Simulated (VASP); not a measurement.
# GaNi (Pm-3m) in VASP: notebook, part 8 of 8

VASP 6.6.1.

## Step 116: Equation of state, PBE, collinear spin, ferromagnetic start, 11.66 Å³/atom

Contents of INCAR:

```
PREC = Accurate
ENCUT = 460
EDIFF = 1E-6
ISMEAR = 1
SIGMA = 0.15
LREAL = F
LASPH = T
NELM = 100
ALGO = Normal
ISIF = 2
LWAVE = F
LCHARG = F
ISPIN = 2
MAGMOM = 0 1
LORBIT = 11
LMAXMIX = 4
GGA = PE
ADDGRID = F
```

Contents of KPOINTS:

```
regular mesh
0
Gamma
  11 11 11
```

Contents of POSCAR:

```
GaNi
1.0
    2.8568464916      0.0000000000      0.0000000000
    0.0000000000      2.8568464916      0.0000000000
    0.0000000000      0.0000000000      2.8568464916
Ga Ni
1 1
Direct
    0.0000000000      0.0000000000      0.0000000000
    0.5000000000      0.5000000000      0.5000000000
```

Command:

```console
$ cat potpaw_PBE.64/Ga/POTCAR potpaw_PBE.64/Ni/POTCAR > POTCAR
$ mpirun -np 1 vasp_std > vasp.out
```

Wall time 28 s (1 thread of AMD EPYC 7R43 (Zen 3), shared host); peak memory 0.11 GiB.

The run converged, but some of its settings lie outside the range that counts as converged, so its numbers aren't taken as properties of the crystal.

What came out:

* Free energy: -9.1112 eV
* Pressure: 11.2 GPa
* Band gap on the k mesh: none (metal or under the smearing width)
* Net moment: 0.00 μB per cell
* Valence electrons inside the program's atomic spheres: Ga 2.67; Ni 9.46

## Step 117: Equation of state, PBE, collinear spin, ferromagnetic start, 12.38 Å³/atom

INCAR is that of step 116.

KPOINTS is that of step 116.

Contents of POSCAR:

```
GaNi
1.0
    2.9145761159      0.0000000000      0.0000000000
    0.0000000000      2.9145761159      0.0000000000
    0.0000000000      0.0000000000      2.9145761159
Ga Ni
1 1
Direct
    0.0000000000      0.0000000000      0.0000000000
    0.5000000000      0.5000000000      0.5000000000
```

Potentials or basis: VASP PAW PBE potentials, release 64 (Ga, Ni).

Command:

```console
$ cat potpaw_PBE.64/Ga/POTCAR potpaw_PBE.64/Ni/POTCAR > POTCAR
$ mpirun -np 1 vasp_std > vasp.out
```

Wall time 32 s (1 thread of AMD EPYC 7R43 (Zen 3), shared host); peak memory 0.11 GiB.

These settings aren't checked as converged: the numbers below hold their error.

Results:

* Free energy: -9.1602 eV
* Pressure: 0.2 GPa
* Band gap on the k mesh: none (metal or under the smearing width)
* Net moment: 0.00 μB per cell
* Valence electrons inside the program's atomic spheres: Ga 2.53; Ni 9.36

## Step 118: Equation of state, PBE, collinear spin, ferromagnetic start, 11.66 Å³/atom

INCAR, as its differences from that of step 117:

```diff
@@ -1,3 +1,3 @@
 PREC = Accurate
-ENCUT = 460
+ENCUT = 520
 EDIFF = 1E-6
```

KPOINTS is that of step 117.

Contents of POSCAR:

```
GaNi
1.0
    2.8568464916      0.0000000000      0.0000000000
    0.0000000000      2.8568464916      0.0000000000
    0.0000000000      0.0000000000      2.8568464916
Ga Ni
1 1
Direct
    0.0000000000      0.0000000000      0.0000000000
    0.5000000000      0.5000000000      0.5000000000
```

Command:

```console
$ cat potpaw_PBE.64/Ga/POTCAR potpaw_PBE.64/Ni/POTCAR > POTCAR
$ mpirun -np 1 vasp_std > vasp.out
```

Run time: 48 s. Hardware: 1 thread of AMD EPYC 7R43 (Zen 3), shared host; peak memory 0.13 GiB.

The run converged, but some of its settings lie outside the range that counts as converged, so its numbers aren't taken as properties of the crystal.

Results:

* Free energy: -9.1114 eV
* Pressure: 11.3 GPa
* Band gap on the k mesh: none (metal or under the smearing width)
* Net moment: 0.00 μB per cell
* Valence electrons inside the program's atomic spheres: Ga 2.67; Ni 9.46

## Step 119: Equation of state, PBE, collinear spin, ferromagnetic start, 12.38 Å³/atom

INCAR is that of step 118.

KPOINTS is that of step 118.

Contents of POSCAR:

```
GaNi
1.0
    2.9145761159      0.0000000000      0.0000000000
    0.0000000000      2.9145761159      0.0000000000
    0.0000000000      0.0000000000      2.9145761159
Ga Ni
1 1
Direct
    0.0000000000      0.0000000000      0.0000000000
    0.5000000000      0.5000000000      0.5000000000
```

Command:

```console
$ cat potpaw_PBE.64/Ga/POTCAR potpaw_PBE.64/Ni/POTCAR > POTCAR
$ mpirun -np 1 vasp_std > vasp.out
```

It took 49 s on 1 thread of AMD EPYC 7R43 (Zen 3), shared host; peak memory 0.13 GiB.

These settings aren't checked as converged: the numbers below hold their error.

Results:

```yaml
Free_energy: -9.1603 eV
Pressure: 0.3 GPa
Band_gap_on_the_k_mesh: none (metal or under the smearing width)
Net_moment: 0.00 μB per cell
Valence_electrons_inside_the_program's_atomic_spheres: Ga 2.53; Ni 9.36
```

## Step 120: Equation of state, PBE, collinear spin, ferromagnetic start, 11.66 Å³/atom

INCAR, as its differences from that of step 119:

```diff
@@ -1,3 +1,3 @@
 PREC = Accurate
-ENCUT = 520
+ENCUT = 650
 EDIFF = 1E-6
```

Contents of KPOINTS:

```
regular mesh
0
Gamma
  10 10 10
```

Contents of POSCAR:

```
GaNi
1.0
    2.8568464916      0.0000000000      0.0000000000
    0.0000000000      2.8568464916      0.0000000000
    0.0000000000      0.0000000000      2.8568464916
Ga Ni
1 1
Direct
    0.0000000000      0.0000000000      0.0000000000
    0.5000000000      0.5000000000      0.5000000000
```

Potentials or basis: VASP PAW PBE potentials, release 64 (Ga, Ni).

Command:

```console
$ cat potpaw_PBE.64/Ga/POTCAR potpaw_PBE.64/Ni/POTCAR > POTCAR
$ mpirun -np 1 vasp_std > vasp.out
```

Wall time 64 s (1 thread of AMD EPYC 7R43 (Zen 3), shared host); peak memory 0.14 GiB.

The run converged, but some of its settings lie outside the range that counts as converged, so its numbers aren't taken as properties of the crystal.

Results:

* Free energy: -9.0997 eV
* Pressure: 11.4 GPa
* Band gap on the k mesh: none (metal or under the smearing width)
* Net moment: 0.00 μB per cell
* Valence electrons inside the program's atomic spheres: Ga 2.67; Ni 9.46

## Step 121: Equation of state, PBE, collinear spin, ferromagnetic start, 12.38 Å³/atom

INCAR is that of step 120.

KPOINTS is that of step 120.

Contents of POSCAR:

```
GaNi
1.0
    2.9145761159      0.0000000000      0.0000000000
    0.0000000000      2.9145761159      0.0000000000
    0.0000000000      0.0000000000      2.9145761159
Ga Ni
1 1
Direct
    0.0000000000      0.0000000000      0.0000000000
    0.5000000000      0.5000000000      0.5000000000
```

Command:

```console
$ cat potpaw_PBE.64/Ga/POTCAR potpaw_PBE.64/Ni/POTCAR > POTCAR
$ mpirun -np 1 vasp_std > vasp.out
```

Wall time 46 s (1 thread of AMD EPYC 7R43 (Zen 3), shared host); peak memory 0.14 GiB.

The run converged, but some of its settings lie outside the range that counts as converged, so its numbers aren't taken as properties of the crystal.

Results:

| Quantity | Value |
| --- | --- |
| Free energy | -9.1505 eV |
| Pressure | 0.5 GPa |
| Band gap on the k mesh | none (metal or under the smearing width) |
| Net moment | 0.00 μB per cell |
| Valence electrons inside the program's atomic spheres | Ga 2.53; Ni 9.35 |

## Step 122: For comparison

An earlier run on the cell as given: functional PBE; potentials or basis VASP PAW PBE potentials, release 64 (Ga_d, Ni); cutoff 520 eV; k mesh 9 × 9 × 9; occupations fermi-dirac, width 0.05 eV; collinear spin, ferromagnetic start; starting moments [0.0, 1.0] μB.

- Pressure: 5.9 GPa
- Band gap on the k mesh: none (metal or under the smearing width)
- Net moment: 0.00 μB per cell
- Valence electrons inside the program's atomic spheres: Ga 11.75; Ni 9.41
